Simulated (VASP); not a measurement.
# BiSb (R3m) in VASP: a series of runs

BiSb is run at these levels: r2SCAN; tasks: single point.

Everything below comes from runs of VASP 6.6.1. Logs are shortened: lines on timing, memory, paths and dates and some standing lists are left out, and cuts for length are marked.

## 1. The cell of the first run

The structure is trigonal, space group R3m (No. 160). Conventional cell: a = 4.319 Å, b = 4.319 Å, c = 11.568 Å, α = 90.00°, β = 90.00°, γ = 120.00°. Within 3.8 Å of Sb (site symmetry 3m) lie 6 Bi at 2.92 to 3.42 Å. Bi (site symmetry 3m) has 6 Sb at 2.92 to 3.42 Å within 3.8 Å.

## 2. Single point, r2SCAN (strain -0.030 along x and y, -0.030 along z)

The input, POSCAR:

```
BiSb
1.0
    2.1595067688      1.2467918143      3.8558950829
   -2.1595067688      1.2467918143      3.8558950829
    0.0000000000     -2.4935836286      3.8558950829
Sb Bi
1 1
Direct
    0.7680311600      0.7680311600      0.7680311600
    0.2319674900      0.2319674900      0.2319674900
```

The input, INCAR.step1:

```
PREC     = Accurate       # precision mode
ENCUT    = 520            # plane-wave cutoff, eV
ISMEAR   = 0              # smearing method
SIGMA    = 0.03           # smearing width, eV
LREAL    = False          # projectors in reciprocal space
LASPH    = True           # aspherical terms in the spheres
NELM     = 60             # most SCF steps
NBANDS   = 17             # bands
GGA      = PE             # functional
ALGO     = Normal         # electronic algorithm
EDIFF    = 1E-4           # SCF threshold, eV
LWAVE    = True           # write WAVECAR
LCHARG   = False          # write CHGCAR
```

The input, INCAR.step2:

```
PREC     = Accurate       # precision mode
ENCUT    = 520            # plane-wave cutoff, eV
EDIFF    = 1E-6           # SCF threshold, eV
ISMEAR   = 0              # smearing method
SIGMA    = 0.03           # smearing width, eV
LREAL    = False          # projectors in reciprocal space
LASPH    = True           # aspherical terms in the spheres
NELM     = 60             # most SCF steps
ALGO     = Normal         # electronic algorithm
ISIF     = 2              # what is computed and relaxed
LWAVE    = False          # write WAVECAR
LCHARG   = False          # write CHGCAR
METAGGA  = R2SCAN         # meta-GGA
LMIXTAU  = True         
NBANDS   = 17             # bands
ISTART   = 1
```

The input, KPOINTS:

```
regular mesh
0
Gamma
  9 9 9
```

Potentials or basis: VASP PAW PBE potentials, release 64 (Sb, Bi_d).

Command:

```bash
> cat potpaw_PBE.64/Sb/POTCAR potpaw_PBE.64/Bi_d/POTCAR > POTCAR
> cp INCAR.step1 INCAR
> mpirun -np 1 vasp_std > vasp.out
> cp INCAR.step2 INCAR
> mpirun -np 1 vasp_std > vasp.out
```

OUTCAR:

```text
PREC = Accurate
   ENCUT = 520
   EDIFF = 1E-6
   ISMEAR = 0
   LREAL = False
   LASPH = True
   NELM = 60
   ISIF = 2
   METAGGA = R2SCAN
   ISTART = 1

 ion  position               nearest neighbor table
   1  0.768  0.768  0.768-   2 2.92   2 2.92   2 2.92   2 3.42   2 3.42   2 3.42
   2  0.232  0.232  0.232-   1 2.92   1 2.92   1 2.92   1 3.42   1 3.42   1 3.42

  LATTYP: Found a trigonal (rhomboedric) cell.
 ALAT       =     4.5919370861
 COS(alpha) =     0.5576691025

  Lattice vectors:

 A1 = (   2.1595067688,   1.2467918143,   3.8558950829)
 A2 = (  -2.1595067688,   1.2467918143,   3.8558950829)
 A3 = (   0.0000000000,  -2.4935836286,   3.8558950829)

Analysis of symmetry for initial positions (statically):
=====================================================================
 Subroutine PRICEL returns:
 Original cell was already a primitive cell.

 Routine SETGRP: Setting up the symmetry group for a
 trigonal (rhombohedral) supercell.

 Subroutine GETGRP returns: Found  6 space group operations
 (whereof  6 operations were pure point group operations)
 out of a pool of 12 trial point group operations.

The static configuration has the point symmetry C_3v.

Analysis of symmetry for dynamics (positions and initial velocities):
=====================================================================
 Subroutine PRICEL returns:
 Original cell was already a primitive cell.

 Routine SETGRP: Setting up the symmetry group for a
 trigonal (rhombohedral) supercell.

 Subroutine GETGRP returns: Found  6 space group operations
 (whereof  6 operations were pure point group operations)
 out of a pool of 12 trial point group operations.

The dynamic configuration has the point symmetry C_3v.

 Subroutine INISYM returns: Found  6 space group operations
 (whereof  6 operations are pure point group operations),
 and found     1 'primitive' translations

----------------------------------------------------------------------------------------

                                     Primitive cell

  volume of cell :      62.2910

  direct lattice vectors                    reciprocal lattice vectors
     2.159506769  1.246791814  3.855895083     0.231534352  0.133676420  0.086447719
    -2.159506769  1.246791814  3.855895083    -0.231534352  0.133676420  0.086447719
     0.000000000 -2.493583629  3.855895083     0.000000000 -0.267352841  0.086447719

  length of vectors
     4.591937086  4.591937086  4.591937086     0.280981760  0.280981760  0.280981760

  position of ions in fractional coordinates (direct lattice)
     0.768031160  0.768031160  0.768031160
     0.231967490  0.231967490  0.231967490

  ion indices of the primitive-cell ions
   primitive index   ion index
                 1           1
                 2           2

----------------------------------------------------------------------------------------

 KPOINTS: regular mesh

Automatic generation of k-mesh.
 Grid dimensions read from file:
 generate k-points for:    9    9    9

 Generating k-lattice:

  Cartesian coordinates                     Fractional coordinates (reciprocal lattice)
     0.025726039  0.014852936  0.009605302     0.111111111  0.000000000  0.000000000
    -0.025726039  0.014852936  0.009605302     0.000000000  0.111111111  0.000000000
     0.000000000 -0.029705871  0.009605302     0.000000000  0.000000000  0.111111111

  Length of vectors
     0.031220196  0.031220196  0.031220196

  Shift w.r.t. Gamma in fractional coordinates (k-lattice)
     0.000000000  0.000000000  0.000000000

 Subroutine IBZKPT returns following result:
 ===========================================

 Found     85 irreducible k-points:

 Following reciprocal coordinates:
            Coordinates               Weight
  0.000000  0.000000  0.000000      1.000000
  0.111111 -0.000000  0.000000      6.000000
  0.222222 -0.000000  0.000000      6.000000
  0.333333 -0.000000 -0.000000      6.000000
  0.444444 -0.000000  0.000000      6.000000
  0.111111  0.111111  0.000000      6.000000
[... 16 lines left out ...]
 -0.333333  0.333333  0.000000      6.000000
  0.444444  0.444444  0.000000      6.000000
 [... further k-points ...]
   k-points           NKPTS =     85   k-points in BZ     NKDIM =     85   number of bands    NBANDS=     17
   number of dos      NEDOS =    301   number of ions     NIONS =      2
   total plane-waves  NPLWV =  46656
   dimension x,y,z NGX =    36 NGY =   36 NGZ =   36
   dimension x,y,z NGXF=    72 NGYF=   72 NGZF=   72
   ions per type =               1   1
   NGX,Y,Z   is equivalent  to a cutoff of  13.03, 13.03, 13.03 a.u.
   NGXF,Y,Z  is equivalent  to a cutoff of  26.07, 26.07, 26.07 a.u.
 SYSTEM =  unknown system
   PREC   = accura    normal or accurate (medium, high low for compatibility)
   ISTART =      1    job   : 0-new  1-cont  2-samecut
   ICHARG =      0    charge: 1-file 2-atom 10-const
   ISPIN  =      1    spin polarized calculation?
   LNONCOLLINEAR =      F non collinear calculations
   LSORBIT =      F    spin-orbit coupling
   LASPH  =      T    aspherical Exc in radial PAW
   ENCUT  =  520.0 eV  38.22 Ry    6.18 a.u.   8.54  8.54  8.54*2*pi/ulx,y,z
   NELM   =     60;   NELMIN=  2; NELMDL=  0     # of ELM steps
   EDIFF  = 0.1E-05   stopping-criterion for ELM
   LREAL  =      F    real-space projection
   EDIFFG = 0.1E-04   stopping-criterion for IOM
   NSW    =      0    number of steps for IOM
   IBRION =     -1    ionic relax: 0-MD 1-quasi-New 2-CG
   NFREE  =      0    steps in history (QN), initial steepest desc. (CG)
   ISIF   =      2    stress and relaxation
   ISYM   =      2    0-nonsym 1-usesym 2-fastsym
   POTIM  = 0.5000    time-step for ionic-motion
   TEBEG  =    0.0;   TEEND  =   0.0 temperature during run
   PSTRESS=    0.0 pullay stress
   NELECT =      20.0000    total number of electrons
   NUPDOWN=      -1.0000    fix difference up-down
   EMIN   =  10.00;   EMAX   =-10.00  energy-range for DOS
   EFERMI =   0.00;   METHOD = LEGACY
   ISMEAR =     0;   SIGMA  =   0.03  broadening in eV -4-tet -1-fermi 0-gaus
   EFERMI_NEDOS =   21; number of points for ismear=-14 and -15
   IALGO  =     38    algorithm
   IMIX   =      4    mixing-type and parameters
     AMIX     =   0.40;   BMIX     =  1.00
     AMIX_MAG =   1.60;   BMIX_MAG =  1.00
  volume/ion in A,a.u.               =      31.15       210.18
  Fermi-wavevector in a.u.,A,eV,Ry     =   1.121011  2.118403 17.097972  1.256665
  Thomas-Fermi vector in A             =   2.257661
   LORBIT       =      0    0 simple, 1 ext, 2 COOP (PROOUT), +10 PAW based schemes
   METAGGA = R2SCAN    functional components
   LHFCALC =     F    Hartree Fock is set to
   AEXX    =    0.0000 exact exchange contribution
   IVDW    =     0    specifies the selected vdW correction
   LEPSILON=     F    determine dielectric tensor
   LRPA    =     F    only Hartree local field effects (RPA)
 non-spin polarized calculation
 Gauss-broadening in eV      SIGMA  =   0.03
  energy-cutoff  :      520.00
  volume of cell :       62.29
 maximum number of plane-waves:      1692
 NGX is ok and might be reduce to    36
   NGX = 17   NGY = 17   NGZ = 17

 number of electron      20.0000003 magnetization

 Free energy of the ion-electron system (eV)
  ---------------------------------------------------
  ext. energy  EPLUGINS =         0.00000000
  ---------------------------------------------------
  free energy    TOTEN  =       -84.13350346 eV

  energy without entropy =      -84.13350346  energy(sigma->0) =      -84.13350346

 E-fermi :   7.3543     XC(G=0): -10.3294

 val. band max:        7.2115793091   @ k =   0.3333   0.2222   0.2222
 cond. band min:       7.4913505578   @ k =   0.4444  -0.0000   0.0000
 fundamental gap:      0.2797712487
 Fermi energy:         7.3542828522

 k-point     1 :       0.0000    0.0000    0.0000
  band No.  band energies     occupation
      1     -16.4748      2.00000
      2     -16.4748      2.00000
      3     -16.4441      2.00000
      4     -16.4441      2.00000
      5     -16.4425      2.00000
      6      -6.6834      2.00000
[... 9 lines left out ...]
     16      13.3290      0.00000
     17      14.2394      0.00000

 k-point     2 :       0.1111   -0.0000    0.0000
  band No.  band energies     occupation
      1     -16.4764      2.00000
      2     -16.4740      2.00000
      3     -16.4443      2.00000
      4     -16.4437      2.00000
      5     -16.4410      2.00000
      6      -6.5458      2.00000
[... 9 lines left out ...]
     16      13.3535      0.00000
     17      15.3699      0.00000

 k-point     3 :       0.2222   -0.0000    0.0000
  band No.  band energies     occupation
      1     -16.4804      2.00000
      2     -16.4727      2.00000
      3     -16.4446      2.00000
      4     -16.4421      2.00000
      5     -16.4371      2.00000
      6      -6.1409      2.00000
[... 9 lines left out ...]
     16      13.9669      0.00000
     17      17.3761      0.00000

 k-point     4 :       0.3333   -0.0000   -0.0000
  band No.  band energies     occupation
      1     -16.4851      2.00000
      2     -16.4722      2.00000
      3     -16.4450      2.00000
      4     -16.4391      2.00000
      5     -16.4325      2.00000
      6      -5.5043      2.00000
[... 9 lines left out ...]
     16      15.1589      0.00000
     17      18.4891      0.00000
[... 343 lines left out ...]
      1     -16.4927      2.00000
      2     -16.4692      2.00000
      3     -16.4466      2.00000
      4     -16.4351      2.00000
      5     -16.4260      2.00000
      6      -4.3780      2.00000
[... 9 lines left out ...]
     16      16.8049      0.00000
     17      18.8539      0.00000

 k-point    23 :      -0.3333    0.3333    0.0000
  band No.  band energies     occupation
      1     -16.4891      2.00000
      2     -16.4726      2.00000
      3     -16.4423      2.00000
      4     -16.4385      2.00000
      5     -16.4274      2.00000
      6      -4.2397      2.00000
[... 9 lines left out ...]
     16      15.9276      0.00000
     17      18.1075      0.00000

 k-point    24 :       0.4444    0.4444    0.0000
  band No.  band energies     occupation
      1     -16.4983      2.00000
      2     -16.4639      2.00000
      3     -16.4516      2.00000
      4     -16.4314      2.00000
      5     -16.4246      2.00000
      6      -4.6293      2.00000
[... 9 lines left out ...]
     16      17.4041      0.00000
     17      18.5330      0.00000

 [... further k-points ...]

------------------------ aborting loop because EDIFF is reached ----------------------------------------

  FORCE on cell =-STRESS in cart. coord.  units (eV):
  Direction    XX          YY          ZZ          XY          YZ          ZX
  --------------------------------------------------------------------------------------
  -------------------------------------------------------------------------------------
  Total        2.3152628      2.3152628      1.8445278      0.0000000     -0.0000000      0.0000000
  in kB       59.5505688     59.5505688     47.4428549      0.0000000     -0.0000000      0.0000000
  external PRESSURE =      55.5146642 kB  Pullay stress =       0.0000000 kB

 VOLUME and BASIS-vectors are now :
 -----------------------------------------------------------------------------
  energy-cutoff  :      520.00
  volume of cell :       62.29
      direct lattice vectors                 reciprocal lattice vectors
     2.159506769  1.246791814  3.855895083     0.231534352  0.133676420  0.086447719
    -2.159506769  1.246791814  3.855895083    -0.231534352  0.133676420  0.086447719
     0.000000000 -2.493583629  3.855895083     0.000000000 -0.267352841  0.086447719

 POSITION                                       TOTAL-FORCE (eV/Angst)
 -----------------------------------------------------------------------------------
      0.00000      0.00000      8.88434         0.000000      0.000000     -0.517721
      0.00000      0.00000      2.68333         0.000000      0.000000      0.517721
 -----------------------------------------------------------------------------------
    total drift:                               -0.000000      0.000000     -0.002458

  FREE ENERGIE OF THE ION-ELECTRON SYSTEM (eV)
  ---------------------------------------------------
  free  energy   TOTEN  =       -84.1335034629 eV

  energy  without entropy=      -84.1335034629  energy(sigma->0) =      -84.13350346
```

Run time: 10 min. Hardware: 1 thread of Oxide Virtual Turin-like, shared host; peak memory 0.24 GiB.

Results:

```
Free energy            : -84.1335 eV
Pressure               : 5.6 GPa
Largest force          : 0.518 eV/Å
Band gap on the k mesh : 0.28 eV (least direct gap 0.68 eV)
```

Forces on the atoms (eV/Å):
```
Sb   0.000  0.000 -0.518
Bi   0.000  0.000  0.518
```

Stress tensor (GPa, compression positive):
```
5.96 0.00 0.00
0.00 5.96 0.00
0.00 0.00 4.74
```

Levels at points of the mesh, in eV from the valence-band top:
| k point | band 6 | band 7 | band 8 | band 9 | band 10 | band 11 | band 12 | band 13 | band 14 | band 15 |
| --- | --- | --- | --- | --- | --- | --- | --- | --- | --- | --- |
| (0.00, 0.00, 0.00) | -13.89 | -5.81 | -2.04 | -1.59 | -1.59 | 2.40 | 3.13 | 3.13 | 6.08 | 6.08 |

Caveat: the cell differs from its parent crystal (strain -0.030 along x and y, -0.030 along z); the cell stands under pressure; the PAW data sets were made with another functional, which shifts forces and pressure a little; spin-orbit coupling is left out, which moves the levels of the heavy elements.

(Continued in part 2 of 3.)

The gap in the log of VASP goes by the Fermi energy; the results here count the filled bands.